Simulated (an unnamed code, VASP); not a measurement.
# AlAs: VASP beside the unnamed code

One calculation is typed for both programs; each brings its own data sets. How far apart do they land? The cell is taken from a series of runs on this material, whose earlier steps may have relaxed, scaled, displaced or heated it; both programs get it as it stands.

Calculated with the unnamed code; plane waves, with VASP 6.6.1 beside it; PBE.

### Step 1. The structure

The structure is cubic, space group F-43m (No. 216). The conventional cell has a = 5.661 Å, b = 5.661 Å, c = 5.661 Å, α = 90.00°, β = 90.00°, γ = 90.00°. Al has 4 As at 2.45 Å nearest. Nearest to As lie 4 Al at 2.45 Å. Farther neighbours are not listed.

### Step 2. The unnamed code: zone-centre phonons, PBE

The unnamed code runs on its NC files.

Second derivatives magnify differences that forces hide, and they need a tight electronic threshold.

input.yaml

```yaml
crystal:
  lattice:
    - [0.0, 2.8304, 2.8304]
    - [2.8304, 0.0, 2.8304]
    - [2.8304, 2.8304, 0.0]
  atoms:
    - { symbol: Al, position: [0.0, 0.0, 0.0] }
    - { symbol: As, position: [0.75, 0.75, 0.75] }
kpoints:
  mp_grid: { grid: [4, 4, 4] }
hamiltonian:
  xc: pbe
  pseudopotentials: { kind: nc }
scf:
  occupations: { method: fixed }
output:
  eigenvalues: true
phonons:
  method: dfpt
  dielectric: true
  rigid_motions: translations
  dynamical_quadrupoles: true
```

Launch:

```console
$ dft run input.yaml --threads 4 --pin off --max-ram 9216MiB --backend cpu --events-out ev --progress --plain --runs-dir out
```

Numbers of over 12 decimals in the logs are rounded to 6 here.

The log of the run:

```text
Engine: dft, aarch64-unknown-linux-gnu
Pseudopotentials: kind: nc
Pseudopotential: Al, nc, valence charge 3, recommended cutoff 544.227725 eV (normal), Al.nc.paw
Pseudopotential: As, nc, valence charge 15, recommended cutoff 1142.878222 eV (normal), As.nc.paw
Functional definition: PBE
  parameter kappa = 0.804
  parameter beta = 0.066725
  exchange = pbe_x(kappa = kappa, mu = beta*pi^2/3)
  correlation = pbe_c(beta = beta)
Crystal: 2 atoms, lattice volume = 45.350 Å³
Basis set: ecut = 1142.878222 eV, 3943 PW (Γ), exchange–correlation on 90×90×90 points (8 copies of the dense FFT grid, shifted against one another)
Bands: 13, of which v1, the nominal top of the filled ones, is band 9 counted from 1 (8 counted from 0)
Symmetry: 24 space group operations
k-points: 18 of 64 (irreducible under 4 space group operations, time reversal used)
Non-local potential: Al, projectors of the file, l = 0: 2, l = 1: 2, l = 2: 2
Non-local potential: As, projectors of the file, l = 0: 2, l = 1: 2, l = 2: 2
Initial density: superposition of atomic densities (chi_scale 0.1, normalization cell, long waves kept (reshape's long-wave potential 0.00 eV rms))
Initial wavefunctions: pseudopotential atomic-orbital guess
Functional: x = pbe(κ = 0.804, μ = 0.219515), c = pbe(β = 0.066725)
SCF iter   1: F=—  HF=-3054.506888 eV  |F-HF|=—  |Δ(HF+E_count)|=         —  Δρ=3.81e-2  dr2=7.13e-1  ethr=3.10e-3  ⟨swp⟩=5.4  Hψ=1255  notcnv=0  defer=30
preconditioner: auto → none  [insulator: Δε(μ)=1.791 eV  Ē_g=10.020 eV  n_scr=14 (ndim 8)  ℏωp=15.6 eV  f_vac=0.000  ε∞_Penn≈3.4]
SCF iter   2: F=—  HF=-3054.368791 eV  |F-HF|=—  |Δ(HF+E_count)|=   1.38e-1  Δρ=1.72e-2  dr2=1.04e-1  ethr=3.10e-3  ⟨swp⟩=2.0  Hψ=422  notcnv=0  defer=28
SCF iter   3: F=—  HF=-3054.361702 eV  |F-HF|=—  |Δ(HF+E_count)|=   7.09e-3  Δρ=4.32e-3  dr2=7.70e-3  ethr=5.77e-4  ⟨swp⟩=3.0  Hψ=438  notcnv=0  defer=30
SCF iter   4: F=—  HF=-3054.360797 eV  |F-HF|=—  |Δ(HF+E_count)|=   9.05e-4  Δρ=9.23e-4  dr2=1.21e-4  ethr=4.28e-5  ⟨swp⟩=2.1  Hψ=344  notcnv=0  defer=30
SCF iter   5: F=—  HF=-3054.360847 eV  |F-HF|=—  |Δ(HF+E_count)|=   5.04e-5  Δρ=7.13e-5  dr2=1.43e-6  ethr=6.71e-7  ⟨swp⟩=3.0  Hψ=435  notcnv=0  defer=32
SCF iter   6: F=—  HF=-3054.360775 eV  |F-HF|=—  |Δ(HF+E_count)|=   7.19e-5  Δρ=1.12e-5  dr2=2.79e-8  ethr=7.92e-9  ⟨swp⟩=2.1  Hψ=312  notcnv=0  defer=30
SCF iter   7: F=—  HF=-3054.360775 eV  |F-HF|=—  |Δ(HF+E_count)|=   4.20e-8  Δρ=1.66e-6  dr2=2.80e-10  ethr=1.55e-10  ⟨swp⟩=2.0  Hψ=306  notcnv=0  defer=30
SCF iter   8: F=-3054.360775 eV  HF=-3054.360775 eV  |F-HF|=0.00e0  |Δ(HF+E_count)|=  1.22e-10  Δρ=1.18e-7  dr2=2.87e-12  ethr=1.00e-12  ⟨swp⟩=10.3  Hψ=1844  notcnv=0
SCF 1 converged in 8 iterations: F = -3054.360775 eV  dr2 = 2.87e-12
NSCF: frozen V_eff on 1 k-points
DFPT response loops at Γ: preconditioner auto → none (the input reference at scf.mixing.eps_inf says where Resta's filter doesn't serve); β = 0.50; Broyden in place of MSR1
WARN: field response: the 4×4×4 k-mesh looks too coarse for the field response at k = (0.0000, 0.0000, 0.0000), direct gap 2.037 eV: take ε∞, Z* and everything formed from them as unconverged in the mesh. The response there varies over an interband length of 1.80 Å as this mesh's differences read it, which a coarse mesh reads short; the mesh's real-space period, 16.0 Å, is under 14 times that, 25.2 Å: field_mesh: auto, beside no phonons.dynamical_quadrupoles, solves it inside a basis that this mesh spans and, under method: fd, where it gets none, on a denser mesh; else type a denser kpoints.mp_grid, and compare
phonons.dynamical_quadrupoles, q = [0.0163, 0.0266, 0.0225]: solved on the whole k mesh, with every displacement of the atoms that it solves, because it does not carry the k mesh onto itself
NSCF: frozen V_eff on 128 k-points
DFPT response loops at q = (0.016271, 0.026625, 0.022516) (fractional): preconditioner auto → none (the input reference at scf.mixing.eps_inf says where Resta's filter doesn't serve); β = 0.50; Anderson in place of MSR1; while a model of the screening serves, it and β = 1 on shorter waves in the place of filter and β
phonons.dynamical_quadrupoles, q = [0.0325, 0.0532, 0.0450]: solved on the whole k mesh, with every displacement of the atoms that it solves, because it does not carry the k mesh onto itself
NSCF: frozen V_eff on 128 k-points
DFPT response loops at q = (0.032542, 0.053250, 0.045032) (fractional): mixed as the last ones told, above
phonons.dynamical_quadrupoles, q = [0.0651, 0.1065, 0.0901]: solved on the whole k mesh, with every displacement of the atoms that it solves, because it does not carry the k mesh onto itself
NSCF: frozen V_eff on 128 k-points
DFPT response loops at q = (0.065083, 0.106500, 0.090064) (fractional): mixed as the last ones told, above
SCF converged after 8 iterations
Free energy (F): -3054.360775 eV
Harris-Foulkes:  -3054.360775 eV  (|F-HF|=0.00e0)
Internal energy: -3054.360775 eV  (E = F + TS)
E sigma→0 (E₀):  -3054.360775 eV
Fermi energy:    6.537137 eV
--- Per-component energies (eV) ---
  E_band       = -263.674457
  E_kinetic    = 2095.939475
  E_local      = -2813.483771  (includes V_loc(G=0)·N_el)
  E_nonlocal   = -1119.798621
  E_hartree    = 1020.378983
  E_xc         = -781.060783
  E_vxc        = -467.089564  (∫ρ·V_xc dr)
  E_ewald      = -1456.336059
  E_smearing   = -0.000000  (= −TS)
  E_closure    = 0.000000  (closes the sum)
  Σ components = -3054.360775   (vs F -3054.360775, Δ=0.00e0)
--- Band table (eV; the first three rows and the last of 18) ---
  k-point 0: bands = [... 5 lower, -5.3320, 6.5371, 6.5371, 6.5371, 8.5745, 10.8081, 10.8081, 10.8081]
  k-point 1: bands = [... 5 lower, -4.7535, 3.1438, 6.0563, 6.0563, 9.1355, 11.4336, 11.4336, 12.9818]
  k-point 2: bands = [... 5 lower, -3.9081, 0.9551, 5.7094, 5.7094, 8.6614, 11.2029, 11.2029, 14.2799]
  k-point 17: bands = [... 5 lower, -3.3238, 1.4340, 3.3547, 3.7054, 10.8562, 12.1686, 12.2232, 12.5909]
--- Phonons (Γ-DFPT): 2 representative perturbations + reference, on 18 of 64 k-points (Σ response iterations 11) ---
  k mesh reduced under 4 symmetry operations, with k and −k counted as one. Each operation leaves every solved perturbation unchanged. A smaller set is not considered because the run solves the response to a homogeneous field
  ASR residual: 5.786e-5 → 0.000e0 eV/Å²; symmetrization residual: 1.026e-5 eV/Å²
  ASR residual per site (eV/Å²): 1.78e-7 5.79e-5
  Γ frequencies (cm⁻¹): 0.00 0.00 0.00 361.60 361.60 361.60
  ε∞ (high-frequency dielectric tensor):
        7.832746     0.000000    -0.000000
       -0.000000     7.832746     0.000000
        0.000000     0.000000     7.832746
  ε⁰ (static dielectric tensor: ions relaxed, cell fixed):
        9.698716     0.000000    -0.000000
       -0.000000     9.698716    -0.000000
        0.000000    -0.000000     9.698716
  ε⁰ − ε∞ (ionic part):
        1.865971    -0.000000     0.000000
       -0.000000     1.865971    -0.000000
        0.000000    -0.000000     1.865971
  softest optical mode at Γ: 361.60 cm⁻¹; the repairs (sum rule, projections) moved no ω² at Γ by more than (0.91 cm⁻¹)²
  Born effective charges Z* (e; rows j = field, columns β = displacement):
    site 0:
         2.11205   -0.00000    0.00000
         0.00000    2.11205    0.00000
        -0.00000    0.00000    2.11205
    site 1:
        -2.11205    0.00000   -0.00000
        -0.00000   -2.11205   -0.00000
         0.00000   -0.00000   -2.11205
  Z* charge neutrality: 4.420e-5 e pre-enforcement
  k-mesh period / interband length: 16.0 Å / 1.80 Å = 8.90 at k = (0.0000, 0.0000, 0.0000), direct gap 2.037 eV — UNDER 14: by this measure the k-mesh is too coarse for the response
  optical modes at Γ without the LO–TO term, one row a degenerate level:
      ω (cm⁻¹)  modes    IR ((D/Å)²/amu)
        361.60      3            15.5634
  optical modes at Γ + LO–TO along q̂ = [1.0000, 0.0000, 0.0000]:
      ω (cm⁻¹)  modes    IR ((D/Å)²/amu)
        361.60      2            10.3756
        402.38      1             5.1878
  optical modes at Γ + LO–TO along q̂ = [0.0000, 1.0000, 0.0000]:
      ω (cm⁻¹)  modes    IR ((D/Å)²/amu)
        361.60      2            10.3756
        402.38      1             5.1878
  optical modes at Γ + LO–TO along q̂ = [0.0000, 0.0000, 1.0000]:
      ω (cm⁻¹)  modes    IR ((D/Å)²/amu)
        361.60      2            10.3756
        402.38      1             5.1878
  Dynamical quadrupoles Q (e·Å), at zero macroscopic field:
    site 0          xx        yy        zz        yz        xz        xy
      x         0.0000    0.0000    0.0000  -11.0210    0.0000   -0.0000
      y        -0.0000    0.0000   -0.0000   -0.0000  -11.0210    0.0000
      z         0.0000    0.0000    0.0000   -0.0000   -0.0000  -11.0210
    site 1          xx        yy        zz        yz        xz        xy
      x        -0.0000   -0.0000   -0.0000    6.5216   -0.0000    0.0000
      y         0.0000    0.0000    0.0000    0.0000    6.5216   -0.0000
      z        -0.0000   -0.0000    0.0000    0.0000    0.0000    6.5216
  Q's dependence on the step in q: 2.27e-1 e·Å; a scale of what the loops' stops leave: 1.04e-4 e·Å; fit residual: 3.26e-4 e·Å
  Born charges from the same solves miss those of the field response on the same k-mesh (before the sum rule is enforced) by 9.43e-1 e
  Clamped-ion proper piezoelectric tensor, from the sum of Q over the cell (C/m²):
                    xx        yy        zz        yz        xz        xy
      x       -0.00000   0.00000   0.00000   0.79481  -0.00000   0.00000
      y        0.00000   0.00000   0.00000  -0.00000   0.79481  -0.00000
      z       -0.00000   0.00000   0.00000   0.00000  -0.00000   0.79481
```

Wall time 2 min (4 threads of Arm Neoverse V1, shared host); peak memory 2.7 GiB.

The column dr2 measures how far the density is from self-consistency, as an energy; F and HF (Harris–Foulkes) agree once it is small.

[end of part 1 of 2]

[Lines on the potential files, build, host, timing and source positions are cut from VASP's logs without a mark.]

[Logs are printed without paths, hosts, clocks, repeated set-up lines and the standing remarks that a program may print on its own settings, such as how far it seeks lower states.]

[Hosts, paths, dates, database ids (printed as entryN), source tags and the programs' standing remarks are cut or masked in the printed files.]

[VASP runs that did not converge can be left out without a line of their own.]
